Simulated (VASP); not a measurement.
# SrFeO3 (Pm-3m) in VASP: relaxation of cell and atoms with BLYP+D3(BJ)

Aim: the relaxation of cell and atoms of SrFeO3 with BLYP+D3(BJ).

Everything below comes from runs of VASP 6.6.1. Logs are shortened: lines on timing, memory, paths and dates and some standing lists are left out, and cuts for length are marked.

**1. The cell of the first run**

It takes space group Pm-3m (No. 221, cubic). The conventional cell has a = 3.829 Å, b = 3.829 Å, c = 3.829 Å, α = 90.00°, β = 90.00°, γ = 90.00°. Sr (site symmetry m-3m) has 12 O at 2.71 Å and 8 Fe at 3.32 Å within 3.6 Å. Within 2.5 Å of Fe (site symmetry m-3m) lie 6 O at 1.91 Å. O (site symmetry 4/mmm) has 2 Fe at 1.91 Å within 2.5 Å.

**2. Relaxation of cell and atoms, BLYP+D3(BJ), collinear spin, ferromagnetic start**

INCAR

```
SYSTEM = SrFeO3
AGGAC = 1.0
AGGAX = 1.0
ALDAC = 0.0
ALDAX = 1.0
ALGO = Normal
EDIFF = 1E-7
EDIFFG = -0.02
ENCUT = 600
GGA = B5
GGA_COMPAT = .False.
IBRION = 2
ISIF = 3
ISMEAR = -1
ISPIN = 2
IVDW = 12
LASPH = .True.
LCHARG = .False.
LMAXMIX = 4
LORBIT = 11
LREAL = .False.
LWAVE = .False.
MAGMOM = 0 3.5 0 0 0
NELM = 200
NELMIN = 4
NSW = 80
PREC = Accurate
SIGMA = 0.1
VDW_A1 = 0.4298
VDW_A2 = 4.2359
VDW_S6 = 1.0
VDW_S8 = 2.6996
```

KPOINTS

```
k-points
0
Gamma
  6 6 6
  0 0 0
```

POSCAR

```
SrFeO3
1.0
    3.8288140000      0.0000000000      0.0000000000
    0.0000000000      3.8288140000      0.0000000000
    0.0000000000      0.0000000000      3.8288140000
Sr Fe O
1 1 3
Direct
    0.0000000000      0.0000000000      0.0000000000
    0.5000000000      0.5000000000      0.5000000000
    0.0000000000      0.5000000000      0.5000000000
    0.5000000000      0.0000000000      0.5000000000
    0.5000000000      0.5000000000      0.0000000000
```

Potentials or basis: VASP PAW PBE potentials, release 64 (Sr_sv, Fe, O).

Started as:

```
> cat potpaw_PBE.64/Sr_sv/POTCAR potpaw_PBE.64/Fe/POTCAR potpaw_PBE.64/O/POTCAR > POTCAR
> mpirun -np 1 vasp_std > vasp.out
```

OUTCAR:

```text
SYSTEM = SrFeO3
   EDIFF = 1E-7
   EDIFFG = -0.02
   ENCUT = 600
   GGA = B5
   IBRION = 2
   ISIF = 3
   ISMEAR = -1
   ISPIN = 2
   IVDW = 12
   LASPH = .True.
   LORBIT = 11
   LREAL = .False.
   NELM = 200
   NELMIN = 4
   NSW = 80
   PREC = Accurate
 IVDW          = 12

 ion  position               nearest neighbor table
   1  0.000  0.000  0.000-   3 2.71   4 2.71   5 2.71   3 2.71   4 2.71   3 2.71   5 2.71   3 2.71
                             4 2.71   5 2.71   4 2.71   5 2.71   2 3.32   2 3.32   2 3.32   2 3.32
   2  0.500  0.500  0.500-   3 1.91   4 1.91   5 1.91   5 1.91   4 1.91   3 1.91   1 3.32   1 3.32
                             1 3.32   1 3.32   1 3.32   1 3.32   1 3.32   1 3.32
   3  0.000  0.500  0.500-   2 1.91   2 1.91   1 2.71   1 2.71   1 2.71   1 2.71
   4  0.500  0.000  0.500-   2 1.91   2 1.91   1 2.71   1 2.71   1 2.71   1 2.71
   5  0.500  0.500  0.000-   2 1.91   2 1.91   1 2.71   1 2.71   1 2.71   1 2.71

  LATTYP: Found a simple cubic cell.
 ALAT       =     3.8288140000

  Lattice vectors:

 A1 = (   3.8288140000,   0.0000000000,   0.0000000000)
 A2 = (   0.0000000000,   3.8288140000,   0.0000000000)
 A3 = (   0.0000000000,   0.0000000000,   3.8288140000)

Analysis of symmetry for initial positions (statically):
=====================================================================
 Subroutine PRICEL returns:
 Original cell was already a primitive cell.

 Routine SETGRP: Setting up the symmetry group for a
 simple cubic supercell.

 Subroutine GETGRP returns: Found 48 space group operations
 (whereof 48 operations were pure point group operations)
 out of a pool of 48 trial point group operations.

The static configuration has the point symmetry O_h .

Analysis of symmetry for dynamics (positions and initial velocities):
=====================================================================
 Subroutine PRICEL returns:
 Original cell was already a primitive cell.

 Routine SETGRP: Setting up the symmetry group for a
 simple cubic supercell.

 Subroutine GETGRP returns: Found 48 space group operations
 (whereof 48 operations were pure point group operations)
 out of a pool of 48 trial point group operations.

The dynamic configuration has the point symmetry O_h .

Analysis of structural, dynamic, and magnetic symmetry:
=====================================================================
 Subroutine PRICEL returns:
 Original cell was already a primitive cell.

 Routine SETGRP: Setting up the symmetry group for a
 simple cubic supercell.

 Subroutine GETGRP returns: Found 48 space group operations
 (whereof 48 operations were pure point group operations)
 out of a pool of 48 trial point group operations.

The overall configuration has the point symmetry O_h .

 Subroutine INISYM returns: Found 48 space group operations
 (whereof 48 operations are pure point group operations),
 and found     1 'primitive' translations

----------------------------------------------------------------------------------------

                                     Primitive cell

  volume of cell :      56.1297

  direct lattice vectors                    reciprocal lattice vectors
     3.828814000  0.000000000  0.000000000     0.261177482  0.000000000  0.000000000
     0.000000000  3.828814000  0.000000000     0.000000000  0.261177482  0.000000000
     0.000000000  0.000000000  3.828814000     0.000000000  0.000000000  0.261177482

  length of vectors
     3.828814000  3.828814000  3.828814000     0.261177482  0.261177482  0.261177482

  position of ions in fractional coordinates (direct lattice)
     0.000000000  0.000000000  0.000000000
     0.500000000  0.500000000  0.500000000
     0.000000000  0.500000000  0.500000000
     0.500000000  0.000000000  0.500000000
     0.500000000  0.500000000  0.000000000

  ion indices of the primitive-cell ions
   primitive index   ion index
                 1           1
                 2           2
                 3           3
                 4           4
                 5           5

----------------------------------------------------------------------------------------

 KPOINTS: k-points

Automatic generation of k-mesh.
 Grid dimensions read from file:
 generate k-points for:    6    6    6

 Generating k-lattice:

  Cartesian coordinates                     Fractional coordinates (reciprocal lattice)
     0.043529580  0.000000000  0.000000000     0.166666667  0.000000000  0.000000000
[... 66 lines left out ...]
   NUPDOWN=      -1.0000    fix difference up-down
   EMIN   =  10.00;   EMAX   =-10.00  energy-range for DOS
   EFERMI =   0.00;   METHOD = LEGACY
   ISMEAR =    -1;   SIGMA  =   0.10  broadening in eV -4-tet -1-fermi 0-gaus
   EFERMI_NEDOS =   21; number of points for ismear=-14 and -15
   IALGO  =     38    algorithm
   IMIX   =      4    mixing-type and parameters
     AMIX     =   0.40;   BMIX     =  1.00
     AMIX_MAG =   1.60;   BMIX_MAG =  1.00
  volume/ion in A,a.u.               =      11.23        75.76
  Fermi-wavevector in a.u.,A,eV,Ry     =   1.411816  2.667945 27.119460  1.993224
  Thomas-Fermi vector in A             =   2.533628
   LORBIT       =     11    0 simple, 1 ext, 2 COOP (PROOUT), +10 PAW based schemes
   GGA     = B5    functional components
   LHFCALC =     F    Hartree Fock is set to
   AEXX    =    0.0000 exact exchange contribution
   IVDW    =    12    specifies the selected vdW correction
   LEPSILON=     F    determine dielectric tensor
   LRPA    =     F    only Hartree local field effects (RPA)
 conjugate gradient relaxation of ions
 spin polarized calculation
  energy-cutoff  :      600.00
  volume of cell :       56.13
 maximum number of plane-waves:      1891
 NGX is ok and might be reduce to    32
   NGX = 15   NGY = 15   NGZ = 15

--------------------------------------- Ionic step        1  -------------------------------------------

 number of electron      36.0000004 magnetization       3.1429236

 Free energy of the ion-electron system (eV)
  ---------------------------------------------------
  ext. energy  EPLUGINS =         0.00000000
  ---------------------------------------------------
  free energy    TOTEN  =       -32.73531955 eV

  energy without entropy =      -32.67227982  energy(sigma->0) =      -32.70379968

------------------------ aborting loop because EDIFF is reached ----------------------------------------

 Edisp (eV)   -2.38796

 E8    (eV) :    -1.7318

  FORCE on cell =-STRESS in cart. coord.  units (eV):
  Direction    XX          YY          ZZ          XY          YZ          ZX
  --------------------------------------------------------------------------------------
  -------------------------------------------------------------------------------------
  Total       0.19187     0.19187     0.19187     0.00000     0.00000    -0.00000
  in kB       5.47677     5.47677     5.47677     0.00000     0.00000    -0.00000
  external pressure =        5.48 kB  Pullay stress =        0.00 kB

 VOLUME and BASIS-vectors are now :
 -----------------------------------------------------------------------------
  energy-cutoff  :      600.00
  volume of cell :       56.13
      direct lattice vectors                 reciprocal lattice vectors
     3.828814000  0.000000000  0.000000000     0.261177482  0.000000000  0.000000000
     0.000000000  3.828814000  0.000000000     0.000000000  0.261177482  0.000000000
     0.000000000  0.000000000  3.828814000     0.000000000  0.000000000  0.261177482

 POSITION                                       TOTAL-FORCE (eV/Angst)
 -----------------------------------------------------------------------------------
      0.00000      0.00000      0.00000         0.000000      0.000000      0.000000
      1.91441      1.91441      1.91441         0.000000      0.000000      0.000000
      0.00000      1.91441      1.91441         0.000000      0.000000      0.000000
      1.91441      0.00000      1.91441         0.000000      0.000000      0.000000
      1.91441      1.91441      0.00000         0.000000      0.000000      0.000000
 -----------------------------------------------------------------------------------
    total drift:                                0.000000     -0.000000     -0.000000

  FREE ENERGIE OF THE ION-ELECTRON SYSTEM (eV)
  ---------------------------------------------------
  free  energy   TOTEN  =       -35.1232773186 eV

  energy  without entropy=      -35.0602375910  energy(sigma->0) =      -35.09175745

--------------------------------------- Ionic step        2  -------------------------------------------

 number of electron      35.9999999 magnetization       3.1689582

 Free energy of the ion-electron system (eV)
  ---------------------------------------------------
  ext. energy  EPLUGINS =         0.00000000
  ---------------------------------------------------
  free energy    TOTEN  =       -32.74879482 eV

  energy without entropy =      -32.68487457  energy(sigma->0) =      -32.71683470

 E-fermi :   4.1018     XC(G=0): -10.9364

 val. band max:        4.1007446699   @ k =   0.1667   0.1667   0.1667
 cond. band min:       4.1065086401   @ k =   0.3333   0.1667   0.1667
 fundamental gap:      0.0057639703
 Fermi energy:         4.1017564992

 spin component 1

 k-point     1 :       0.0000    0.0000    0.0000
  band No.  band energies     occupation
      1     -28.9890      1.00000
      2     -14.5755      1.00000
      3     -13.1173      1.00000
      4     -13.1173      1.00000
      5     -11.0256      1.00000
      6     -11.0256      1.00000
[... 529 lines left out ...]
     23      10.8971      0.00000
     24      10.8971      0.00000
 Fermi energy:         4.1017564992

 spin component 2

 k-point     1 :       0.0000    0.0000    0.0000
  band No.  band energies     occupation
      1     -28.9809      1.00000
      2     -14.3377      1.00000
      3     -12.8338      1.00000
      4     -12.8338      1.00000
      5     -11.0156      1.00000
      6     -11.0156      1.00000
[... 529 lines left out ...]
     23      10.9452      0.00000
     24      10.9452      0.00000

------------------------ aborting loop because EDIFF is reached ----------------------------------------

 Edisp (eV)   -2.37481

 E8    (eV) :    -1.7223

  FORCE on cell =-STRESS in cart. coord.  units (eV):
  Direction    XX          YY          ZZ          XY          YZ          ZX
  --------------------------------------------------------------------------------------
  -------------------------------------------------------------------------------------
  Total      -0.08912    -0.08912    -0.08912    -0.00000    -0.00000    -0.00000
  in kB      -2.52973    -2.52973    -2.52973    -0.00000    -0.00000    -0.00000
  external pressure =       -2.53 kB  Pullay stress =        0.00 kB

 VOLUME and BASIS-vectors are now :
 -----------------------------------------------------------------------------
  energy-cutoff  :      600.00
  volume of cell :       56.44
      direct lattice vectors                 reciprocal lattice vectors
     3.835902138 -0.000000000 -0.000000000     0.260694868 -0.000000000 -0.000000000
     0.000000000  3.835902138  0.000000000     0.000000000  0.260694868 -0.000000000
     0.000000000  0.000000000  3.835902138     0.000000000 -0.000000000  0.260694868

 POSITION                                       TOTAL-FORCE (eV/Angst)
 -----------------------------------------------------------------------------------
      0.00000      0.00000      0.00000         0.000000     -0.000000      0.000000
      1.91795      1.91795      1.91795        -0.000000      0.000000      0.000000
      0.00000      1.91795      1.91795        -0.000000      0.000000      0.000000
      1.91795      0.00000      1.91795         0.000000      0.000000      0.000000
      1.91795      1.91795     -0.00000         0.000000     -0.000000      0.000000
 -----------------------------------------------------------------------------------
    total drift:                                0.000000     -0.000000     -0.000000

  FREE ENERGIE OF THE ION-ELECTRON SYSTEM (eV)
  ---------------------------------------------------
  free  energy   TOTEN  =       -35.1236018909 eV

  energy  without entropy=      -35.0596816436  energy(sigma->0) =      -35.09164177

 reached required accuracy - stopping structural energy minimisation

 total charge

# of ion       s       p       d       tot
------------------------------------------
    1        1.999   5.821   0.212   8.032
    2        0.413   0.665   6.065   7.143
    3        1.557   3.445   0.000   5.002
    4        1.557   3.445   0.000   5.002
    5        1.557   3.445   0.000   5.002
--------------------------------------------------
tot          7.083  16.822   6.277  30.182

 magnetization (x)

# of ion       s       p       d       tot
------------------------------------------
    1        0.001   0.005   0.005   0.011
    2        0.012   0.004   2.576   2.592
    3        0.009   0.126   0.000   0.135
    4        0.009   0.126   0.000   0.135
    5        0.009   0.126   0.000   0.135
--------------------------------------------------
tot          0.041   0.386   2.581   3.008
```

Wall time 3.4 min (1 thread of Oxide Virtual Turin-like, shared host); peak memory 0.21 GiB.

Results:

```yaml
Free_energy: -35.1236 eV
Relaxed_volume: 11.29 Å³/atom
Relaxed_cell: a = 3.836 Å, b = 3.836 Å, c = 3.836 Å, α = 90.00°, β = 90.00°, γ = 90.00°
Space_group_after_relaxing_to_0.1_Å: Pm-3m (No. 221)
Energy_gained_by_relaxing: 0.1 meV/atom
Ionic_steps: 2
Pressure_after_relaxing: -0.3 GPa
Net_moment: 3.17 μB per cell
Site_moments: Sr +0.01; Fe +2.59; O +0.14 μB
Valence_electrons_inside_the_program's_atomic_spheres: Sr 8.03; Fe 7.14; O 5.00
Dispersion_energy_per_atom: -0.475 eV
```

Step by step:
```csv
step,energy change (eV),largest force (eV/Å),pressure (GPa),volume (Å³)
1,0.0000,0.0000,0.55,56.13
2,-0.0003,0.0000,-0.25,56.44
```

Final structure:
```
Sr Fe O
1.0
     3.83590    0.00000    0.00000
     0.00000    3.83590    0.00000
     0.00000    0.00000    3.83590
Sr Fe O
1 1 3
Direct
  0.00000 0.00000 0.00000
  0.50000 0.50000 0.50000
  0.00000 0.50000 0.50000
  0.50000 0.00000 0.50000
  0.50000 0.50000 0.00000
```

Caveat: the PAW data sets were made with another functional, which shifts forces and pressure a little; a cell with one magnetic atom can't hold antiferromagnetic order, which such compounds often take; semilocal functionals often make such compounds metallic where correlation or magnetic order opens a gap, which also shifts bond lengths. With open d or f shells a metallic result of BLYP can be an artefact of self-interaction; +U or a hybrid may open a gap.
